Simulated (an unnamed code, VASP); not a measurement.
## CaHBr: VASP beside the unnamed code

Wanted: the spread between two codes on one cell, functional and k mesh. The cell is taken from a series of runs on this material, whose earlier steps may have relaxed, scaled, displaced or heated it; both programs get it as it stands.

Method: plane waves, with VASP 6.6.1 beside it; HSE06, in the unnamed code.

### 1. The starting structure

The cell holds 12 atoms: 4 Br, 4 Ca and 4 H. Cell: a = 3.758 Å, b = 3.758 Å, c = 48.500 Å, α = 90.0°, β = 90.0°, γ = 90.0°. It derives from CaHBr. Vacuum lies along c.

### 2. VASP: single point, HSE06

With cell and atoms fixed, the geometry can't cause a difference; cores, projectors, grids and the points listed under the comparison can.

Lines of VASP's logs that name or quote its potential files are left out.

The run reads the wave functions of an earlier VASP run, which isn't shown here.

Input file INCAR:

```
SYSTEM = CaHBr
PREC = Accurate
ENCUT = 400
EDIFF = 1E-06
NELM = 100
ISMEAR = 0
SIGMA = 0.01
LREAL = .FALSE.
ALGO = Normal
LHFCALC = .TRUE.
AEXX = 0.25
GGA = PE
HFSCREEN = 0.208
LASPH = .TRUE.
NBANDS = 48
PRECFOCK = Fast
LORBIT = 11
LWAVE = .FALSE.
LCHARG = .FALSE.
KPAR = 4
NCORE = 4
ISIF = 2
LDIPOL = .TRUE.
IDIPOL = 3
DIPOL = 0.5 0.5 0.5
LVHAR = .TRUE.
```

Input file POSCAR:

```
CaHBr
1.0
    3.7578415835      0.0000000000      0.0000000000
    0.0000000000      3.7578415835      0.0000000000
    0.0000000000      0.0000000000     48.5000000000
Br Ca H
4 4 4
Direct
    0.0000000000      0.5000000000      0.3695835134
    0.5000000000      0.0000000000      0.4750535833
    0.0000000000      0.5000000000      0.5249464167
    0.5000000000      0.0000000000      0.6304164866
    0.5000000000      0.0000000000      0.3970131459
    0.0000000000      0.5000000000      0.4491791566
    0.5000000000      0.0000000000      0.5508208434
    0.0000000000      0.5000000000      0.6029868541
    0.5000000000      0.5000000000      0.4230615292
    0.0000000000      0.0000000000      0.4230615292
    0.5000000000      0.5000000000      0.5769384708
    0.0000000000      0.0000000000      0.5769384708
```

Input file KPOINTS:

```
Automatic mesh
0
Gamma
6 6 1
0 0 0
```

Potentials, in the order of the species: Br, Ca_sv and H (PBE family, release 64).

The run is started by

```console
> mpirun -np 16 vasp_std
```

Numbers of over 12 decimals in the logs are rounded to 6 here.

Log:

```text
[banner, memory and clock lines left out]
running   16 mpi-ranks, on    1 nodes
 distrk:  each k-point on    4 cores,    4 groups
 distr:  one band on    4 cores,    1 groups

 POSCAR found type information on POSCAR BrCaH
 POSCAR found :  3 types and      12 ions
 LDA part: xc-table for (Slater+PW92), standard interpolation
 found WAVECAR, reading the header
 POSCAR, INCAR and KPOINTS ok, starting setup
 FFT: planning ... GRIDC
 FFT: planning ... GRID_SOFT
 FFT: planning ... GRID
 reading WAVECAR
 the WAVECAR file was read successfully
 initial charge from wavefunction
 entering main loop
       N       E                     dE             d eps       ncg     rms          rms(c)
DAV:   1    -0.491561181035E+02   -0.49156E+02   -0.15138E+00  1112   0.494E+00    0.113E+00
DAV:   2    -0.491712226827E+02   -0.15105E-01   -0.86102E-02  1336   0.131E+00    0.670E-01
DAV:   3    -0.491630950516E+02    0.81276E-02   -0.92464E-03  1232   0.537E-01    0.404E-01
DAV:   4    -0.491610684316E+02    0.20266E-02   -0.51225E-03  1288   0.300E-01    0.251E-01
DAV:   5    -0.491606946772E+02    0.37375E-03   -0.15604E-03  1552   0.126E-01    0.154E-01
DAV:   6    -0.491605567212E+02    0.13796E-03   -0.18797E-04  1472   0.467E-02    0.892E-02
DAV:   7    -0.491605013251E+02    0.55396E-04   -0.52236E-05  1376   0.254E-02    0.517E-02
DAV:   8    -0.491604823963E+02    0.18929E-04   -0.13317E-05  1088   0.161E-02    0.297E-02
DAV:   9    -0.491604775974E+02    0.47990E-05   -0.58217E-06  1136   0.118E-02    0.175E-02
DAV:  10    -0.491604784700E+02   -0.87260E-06   -0.23193E-06   984   0.794E-03
   1 F= -.49160478E+02 E0= -.49160478E+02  d E =-.366076E-21
```

Parts of OUTCAR (step 2):

```text
ion  position               nearest neighbor table
   1  0.000  0.500  0.370-   5 2.97   5 2.97   5 2.97   5 2.97
   2  0.500  0.000  0.475-   6 2.94   6 2.94   6 2.94   6 2.94
   3  0.000  0.500  0.525-   7 2.94   7 2.94   7 2.94   7 2.94
   4  0.500  0.000  0.630-   8 2.97   8 2.97   8 2.97   8 2.97
   5  0.500  0.000  0.397-   1 2.97   1 2.97   1 2.97   1 2.97
   6  0.000  0.500  0.449-   2 2.94   2 2.94   2 2.94   2 2.94
   7  0.500  0.000  0.551-   3 2.94   3 2.94   3 2.94   3 2.94
   8  0.000  0.500  0.603-   4 2.97   4 2.97   4 2.97   4 2.97
   9  0.500  0.500  0.423-
  10  0.000  0.000  0.423-
  11  0.500  0.500  0.577-
  12  0.000  0.000  0.577-

  LATTYP: Found a simple tetragonal cell.
 ALAT       =     3.7578415835
 C/A-ratio  =    12.9063450181

 Subroutine GETGRP returns: Found 16 space group operations
 (whereof  8 operations were pure point group operations)

The static configuration has the point symmetry D_2d.
 The point group associated with its full space group is D_4h.

 Found     10 irreducible k-points:

   k-points           NKPTS =     10   k-points in BZ     NKDIM =     36   number of bands    NBANDS=     48

   dimension x,y,z NGX =    28 NGY =   28 NGZ =  320
   dimension x,y,z NGXF=    56 NGYF=   56 NGZF=  640

   ENCUT  =  400.0 eV  29.40 Ry    5.42 a.u.   6.13  6.13 79.09*2*pi/ulx,y,z

   NELECT =      72.0000    total number of electrons

 k-points in reciprocal lattice and weights: Automatic mesh
   0.00000000  0.00000000  0.00000000       0.028
   0.16666667  0.00000000  0.00000000       0.111
   0.33333333  0.00000000  0.00000000       0.111
   0.50000000  0.00000000  0.00000000       0.056
   0.16666667  0.16666667  0.00000000       0.111
   0.33333333  0.16666667  0.00000000       0.222
   0.50000000  0.16666667  0.00000000       0.111
   0.33333333  0.33333333  0.00000000       0.111
   0.50000000  0.33333333  0.00000000       0.111
   0.50000000  0.50000000  0.00000000       0.028

  exchange ACFDT corr.  =         0.00000000  see jH, gK, PRB 81, 115126

 dipolmoment           0.000000      0.000000      0.000000 electrons x Angstroem

 average (electrostatic) potential at core
       1 -64.5976       2 -64.8160       3 -64.8160       4 -64.5976       5 -46.6961
       6 -46.7003       7 -46.7003       8 -46.6961       9 -33.1976      10 -33.1976
      11 -33.1976      12 -33.1976

 E-fermi :  -4.8302

 k-point     1 :       0.0000    0.0000    0.0000
  band No.  band energies     occupation
    ...
     32      -5.6411      2.00000
     33      -5.6411      2.00000
     34      -4.9857      2.00000
     35      -4.9730      2.00000
     36      -4.9686      2.00000
     37       0.4163      0.00000
     38       0.5563      0.00000
     39       1.1847      0.00000
     40       1.1917      0.00000
     41       1.6728      0.00000
    ...

 k-point     2 :       0.1667    0.0000    0.0000
  band No.  band energies     occupation
    ...
     32      -5.6968      2.00000
     33      -5.3499      2.00000
     34      -5.1232      2.00000
     35      -4.9737      2.00000
     36      -4.8950      2.00000
     37       0.8634      0.00000
     38       0.9835      0.00000
     39       1.1424      0.00000
     40       1.5031      0.00000
     41       1.6569      0.00000
    ...

 k-point     3 :       0.3333    0.0000    0.0000
  band No.  band energies     occupation
    ...
     32      -5.7192      2.00000
     33      -5.4608      2.00000
     34      -5.4386      2.00000
     35      -5.1441      2.00000
     36      -5.0516      2.00000
     37       0.9905      0.00000
     38       1.2724      0.00000
     39       1.4434      0.00000
     40       1.4886      0.00000
     41       1.8650      0.00000
    ...

  Total        5.4894482      5.4894482      4.1093635      0.0000000      0.0000000      0.0000000
  in kB       12.8416433     12.8416433      9.6131666      0.0000000      0.0000000      0.0000000
  external PRESSURE =      11.7654844 kB  Pullay stress =       0.0000000 kB

  energy-cutoff  :      400.00
  volume of cell :      684.89
      direct lattice vectors                 reciprocal lattice vectors
     3.757841583  0.000000000  0.000000000     0.266110207  0.000000000  0.000000000
     0.000000000  3.757841583  0.000000000     0.000000000  0.266110207  0.000000000
     0.000000000  0.000000000 48.500000000     0.000000000  0.000000000  0.020618557

 POSITION                                       TOTAL-FORCE (eV/Angst)
 -----------------------------------------------------------------------------------
      0.00000      1.87892     17.92480        -0.000000      0.000000     -0.267213
      1.87892      0.00000     23.04010         0.000000      0.000000      0.067081
      0.00000      1.87892     25.45990        -0.000000      0.000000     -0.067081
      1.87892      0.00000     30.57520         0.000000      0.000000      0.267213
      1.87892      0.00000     19.25514        -0.000000     -0.000000     -0.085420
      0.00000      1.87892     21.78519         0.000000      0.000000     -0.047024
      1.87892      0.00000     26.71481        -0.000000     -0.000000      0.047024
      0.00000      1.87892     29.24486        -0.000000      0.000000      0.085420
      1.87892      1.87892     20.51848        -0.000000      0.000000     -0.016773
      0.00000      0.00000     20.51848        -0.000000      0.000000     -0.016773
      1.87892      1.87892     27.98152        -0.000000      0.000000      0.016773
      0.00000      0.00000     27.98152         0.000000      0.000000      0.016773
 -----------------------------------------------------------------------------------
    total drift:                               -0.000002      0.000000     -0.000010

  FREE ENERGIE OF THE ION-ELECTRON SYSTEM (eV)
  ---------------------------------------------------
  free  energy   TOTEN  =       -49.1604784700 eV

  energy  without entropy=      -49.1604784700  energy(sigma->0) =      -49.16047847

 vacuum level on the upper side and lower side of the slab         2.598         2.598

 total charge
# of ion       s       p       d       tot
------------------------------------------
    1        1.600   3.347   0.007   4.954
    2        1.602   3.362   0.010   4.974
    3        1.602   3.362   0.010   4.974
    4        1.600   3.347   0.007   4.954
    5        2.028   5.863   0.221   8.112
    6        2.028   5.864   0.228   8.121
    7        2.028   5.864   0.228   8.121
    8        2.028   5.863   0.221   8.112
    9        0.568   0.002   0.000   0.570
   10        0.568   0.002   0.000   0.570
   11        0.568   0.002   0.000   0.570
   12        0.568   0.002   0.000   0.570
--------------------------------------------------
tot         16.789  36.878   0.932  54.599

[... 3 further parts left out ...]
```

(Part 1 of 2 ends here.)

[Lines on the potential files, build, host, timing and source positions are cut from VASP's logs without a mark.]

[Logs are printed without paths, hosts, clocks, repeated set-up lines and the standing remarks that a program may print on its own settings, such as how far it seeks lower states.]

[Hosts, paths, dates, database ids (printed as entryN), source tags and the programs' standing remarks are cut or masked in the printed files.]

[VASP runs that did not converge can be left out without a line of their own.]
